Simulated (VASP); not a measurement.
# TeRh (P6_3/mmc) in VASP: single point with PBEsol

Aim: the single point of TeRh with PBEsol.

All numbers are computed with VASP 6.6.1; they aren't measurements. Logs are shortened: lines on timing, memory, paths and dates and some standing lists are left out, and cuts for length are marked.

## Step 1: The cell of the first run

The structure is hexagonal, space group P6_3/mmc (No. 194). Conventional cell: a = 3.990 Å, b = 3.990 Å, c = 5.660 Å, α = 90.00°, β = 90.00°, γ = 120.00°. Te (site symmetry -6m2) has 6 Rh at 2.70 Å and 6 Te at 3.65 Å within 3.7 Å. Within 3.6 Å of Rh (site symmetry -3m) lie 6 Te at 2.70 Å and 2 Rh at 2.83 Å.

## Step 2: Single point, PBEsol

INCAR

```
SYSTEM = TeRh
ALGO = Normal ; EDIFF = 1E-6
ENCUT = 520 ; GGA = PS
ISIF = 2 ; ISMEAR = 0
LASPH = .TRUE. ; LCHARG = .FALSE.
LREAL = .FALSE. ; LWAVE = .FALSE.
NBANDS = 29 ; NELM = 80
PREC = Accurate ; SIGMA = 0.15
```

KPOINTS

```
k-points
0
G
  18 18 10
  0 0 0
```

POSCAR

```
TeRh
1.0
    3.9899994106      0.0000000000      0.0000000000
   -1.9949997053      3.4554408507      0.0000000000
    0.0000000000      0.0000000000      5.6600000000
Te Rh
2 2
Direct
    0.3333333333      0.6666666667      0.2500000000
    0.6666666667      0.3333333333      0.7500000000
    0.0000000000      0.0000000000      0.0000000000
    0.0000000000      0.0000000000      0.5000000000
```

Potentials or basis: VASP PAW PBE potentials, release 64 (Te, Rh_pv).

Launch:

```
cat potpaw_PBE.64/Te/POTCAR potpaw_PBE.64/Rh_pv/POTCAR > POTCAR
mpirun -np 1 vasp_std > vasp.out
```

OUTCAR:

```text
SYSTEM = TeRh
   EDIFF = 1E-6
   ENCUT = 520
   GGA = PS
   ISIF = 2
   ISMEAR = 0
   LASPH = .TRUE.
   LREAL = .FALSE.
   NELM = 80
   PREC = Accurate

 ion  position               nearest neighbor table
   1  0.333  0.667  0.250-   3 2.70   4 2.70   3 2.70   4 2.70   3 2.70   4 2.70   2 3.65   2 3.65
                             2 3.65   2 3.65   2 3.65   2 3.65
   2  0.667  0.333  0.750-   3 2.70   4 2.70   3 2.70   4 2.70   3 2.70   4 2.70   1 3.65   1 3.65
                             1 3.65   1 3.65   1 3.65   1 3.65
   3  0.000  0.000  0.000-   1 2.70   2 2.70   2 2.70   1 2.70   2 2.70   1 2.70   4 2.83   4 2.83

   4  0.000  0.000  0.500-   1 2.70   2 2.70   2 2.70   1 2.70   2 2.70   1 2.70   3 2.83   3 2.83

  LATTYP: Found a hexagonal cell.
 ALAT       =     3.9899994106
 C/A-ratio  =     1.4185465755

  Lattice vectors:

 A1 = (   3.9899994106,   0.0000000000,   0.0000000000)
 A2 = (  -1.9949997053,   3.4554408507,   0.0000000000)
 A3 = (   0.0000000000,   0.0000000000,   5.6600000000)

Analysis of symmetry for initial positions (statically):
=====================================================================
 Subroutine PRICEL returns:
 Original cell was already a primitive cell.

 Routine SETGRP: Setting up the symmetry group for a
 hexagonal supercell.

 Subroutine GETGRP returns: Found 24 space group operations
 (whereof 12 operations were pure point group operations)
 out of a pool of 24 trial point group operations.

The static configuration has the point symmetry D_3d.
 The point group associated with its full space group is D_6h.

Analysis of symmetry for dynamics (positions and initial velocities):
=====================================================================
 Subroutine PRICEL returns:
 Original cell was already a primitive cell.

 Routine SETGRP: Setting up the symmetry group for a
 hexagonal supercell.

 Subroutine GETGRP returns: Found 24 space group operations
 (whereof 12 operations were pure point group operations)
 out of a pool of 24 trial point group operations.

The dynamic configuration has the point symmetry D_3d.
 The point group associated with its full space group is D_6h.

 Subroutine INISYM returns: Found 24 space group operations
 (whereof 12 operations are pure point group operations),
 and found     1 'primitive' translations

[... 90 lines left out ...]
   ISTART =      0    job   : 0-new  1-cont  2-samecut
   ICHARG =      2    charge: 1-file 2-atom 10-const
   ISPIN  =      1    spin polarized calculation?
   LNONCOLLINEAR =      F non collinear calculations
   LSORBIT =      F    spin-orbit coupling
   LASPH  =      T    aspherical Exc in radial PAW
   ENCUT  =  520.0 eV  38.22 Ry    6.18 a.u.   7.42  7.42 10.52*2*pi/ulx,y,z
   NELM   =     80;   NELMIN=  2; NELMDL= -5     # of ELM steps
   EDIFF  = 0.1E-05   stopping-criterion for ELM
   LREAL  =      F    real-space projection
   EDIFFG = 0.1E-04   stopping-criterion for IOM
   NSW    =      0    number of steps for IOM
   IBRION =     -1    ionic relax: 0-MD 1-quasi-New 2-CG
   NFREE  =      0    steps in history (QN), initial steepest desc. (CG)
   ISIF   =      2    stress and relaxation
   ISYM   =      2    0-nonsym 1-usesym 2-fastsym
   POTIM  = 0.5000    time-step for ionic-motion
   TEBEG  =    0.0;   TEEND  =   0.0 temperature during run
   PSTRESS=    0.0 pullay stress
   NELECT =      42.0000    total number of electrons
   NUPDOWN=      -1.0000    fix difference up-down
   EMIN   =  10.00;   EMAX   =-10.00  energy-range for DOS
   EFERMI =   0.00;   METHOD = LEGACY
   ISMEAR =     0;   SIGMA  =   0.15  broadening in eV -4-tet -1-fermi 0-gaus
   EFERMI_NEDOS =   21; number of points for ismear=-14 and -15
   IALGO  =     38    algorithm
   IMIX   =      4    mixing-type and parameters
     AMIX     =   0.40;   BMIX     =  1.00
     AMIX_MAG =   1.60;   BMIX_MAG =  1.00
  volume/ion in A,a.u.               =      19.51       131.65
  Fermi-wavevector in a.u.,A,eV,Ry     =   1.331661  2.516474 24.127498  1.773321
  Thomas-Fermi vector in A             =   2.460655
   LORBIT       =      0    0 simple, 1 ext, 2 COOP (PROOUT), +10 PAW based schemes
   GGA     = PS    functional components
   LHFCALC =     F    Hartree Fock is set to
   AEXX    =    0.0000 exact exchange contribution
   IVDW    =     0    specifies the selected vdW correction
   LEPSILON=     F    determine dielectric tensor
   LRPA    =     F    only Hartree local field effects (RPA)
 non-spin polarized calculation
 Gauss-broadening in eV      SIGMA  =   0.15
  energy-cutoff  :      520.00
  volume of cell :       78.04
 maximum number of plane-waves:      2127
 NGX is ok and might be reduce to    30
   NGX = 15   NGY = 15   NGZ = 21

 number of electron      42.0000023 magnetization

 Free energy of the ion-electron system (eV)
  ---------------------------------------------------
  ext. energy  EPLUGINS =         0.00000000
  ---------------------------------------------------
  free energy    TOTEN  =       -24.65819999 eV

  energy without entropy =      -24.63219618  energy(sigma->0) =      -24.64519809

 E-fermi :  10.4408     XC(G=0): -11.8335

 val. band max:       10.4391158963   @ k =   0.4444   0.1111   0.1000
 cond. band min:      10.4511159403   @ k =   0.2222   0.0000   0.3000
 fundamental gap:      0.0120000440
 Fermi energy:        10.4407928054

 k-point     1 :       0.0000    0.0000    0.0000
  band No.  band energies     occupation
      1     -36.0022      2.00000
      2     -35.8068      2.00000
      3     -35.8068      2.00000
      4     -35.7816      2.00000
      5     -35.7816      2.00000
      6     -35.7563      2.00000
[... 757 lines left out ...]
     28      17.5734      0.00000
     29      19.2267      0.00000

 [... further k-points ...]
[... 5 lines left out ...]
  --------------------------------------------------------------------------------------
  -------------------------------------------------------------------------------------
  Total        0.1923205      0.1923205     -0.7118817      0.0000000     -0.0000000      0.0000000
  in kB        3.9486028      3.9486028    -14.6159036      0.0000000     -0.0000000      0.0000000
  external PRESSURE =      -2.2395660 kB  Pullay stress =       0.0000000 kB

 VOLUME and BASIS-vectors are now :
 -----------------------------------------------------------------------------
  energy-cutoff  :      520.00
  volume of cell :       78.04
      direct lattice vectors                 reciprocal lattice vectors
     3.989999411  0.000000000  0.000000000     0.250626603  0.144699337  0.000000000
    -1.994999705  3.455440851  0.000000000     0.000000000  0.289398674  0.000000000
     0.000000000  0.000000000  5.660000000     0.000000000  0.000000000  0.176678445

 POSITION                                       TOTAL-FORCE (eV/Angst)
 -----------------------------------------------------------------------------------
     -0.00000      2.30363      1.41500        -0.000000      0.000000      0.000000
      1.99500      1.15181      4.24500         0.000000     -0.000000      0.000000
      0.00000      0.00000      0.00000        -0.000000      0.000000      0.000000
      0.00000      0.00000      2.83000        -0.000000      0.000000      0.000000
 -----------------------------------------------------------------------------------
    total drift:                                0.000000     -0.000000      0.000000

  FREE ENERGIE OF THE ION-ELECTRON SYSTEM (eV)
  ---------------------------------------------------
  free  energy   TOTEN  =       -24.6581999920 eV

  energy  without entropy=      -24.6321961806  energy(sigma->0) =      -24.64519809
```

stdout:

```text
POSCAR found type information on POSCAR TeRh
 POSCAR found :  2 types and       4 ions
 scaLAPACK will be used
 -----------------------------------------------------------------------------
|                                                                             |
|                                                                             |
|     You enforced a specific xc type in the INCAR file but a different       |
|     I HOPE YOU KNOW WHAT YOU ARE DOING!                                     |
|                                                                             |
 -----------------------------------------------------------------------------

 LDA part: xc-table for (Slater+PW92), standard interpolation
 POSCAR, INCAR and KPOINTS ok, starting setup
 FFT: planning ... GRIDC
 FFT: planning ... GRID_SOFT
 FFT: planning ... GRID
 WAVECAR not read
 entering main loop
```

Wall time 12 min (1 thread of Intel Xeon 8259CL, shared host); peak memory 0.51 GiB.

Results:

* Free energy: -24.6582 eV
* Pressure: -0.2 GPa
* Band gap on the k mesh: zero (bands 21 and 22 overlap by 2.79 eV)

Stress tensor (GPa, compression positive):
```
 0.39  0.00  0.00
 0.00  0.39  0.00
 0.00  0.00 -1.46
```

Levels at points of the mesh, in eV from the Fermi level:
```tsv
k point	band 17	band 18	band 19	band 20	band 21	band 22	band 23	band 24	band 25	band 26
(0.00, 0.00, 0.00)	-1.35	-1.35	-1.01	-1.01	0.40	0.89	2.45	3.07	3.07	4.56
(0.50, 0.00, 0.00)	-2.26	-2.05	-1.68	-1.31	-1.29	-0.33	1.97	3.27	4.08	4.81
(0.00, 0.00, 0.50)	-2.53	-2.53	-1.39	-1.39	1.69	1.69	1.69	1.69	4.90	4.90
(0.50, 0.00, 0.50)	-2.00	-2.00	-1.86	-1.86	0.25	0.25	1.48	1.48	3.58	3.58
```

Caveat: the PAW data sets were made with another functional, which shifts forces and pressure a little; spin-orbit coupling is left out, which moves the levels of the heavy elements.
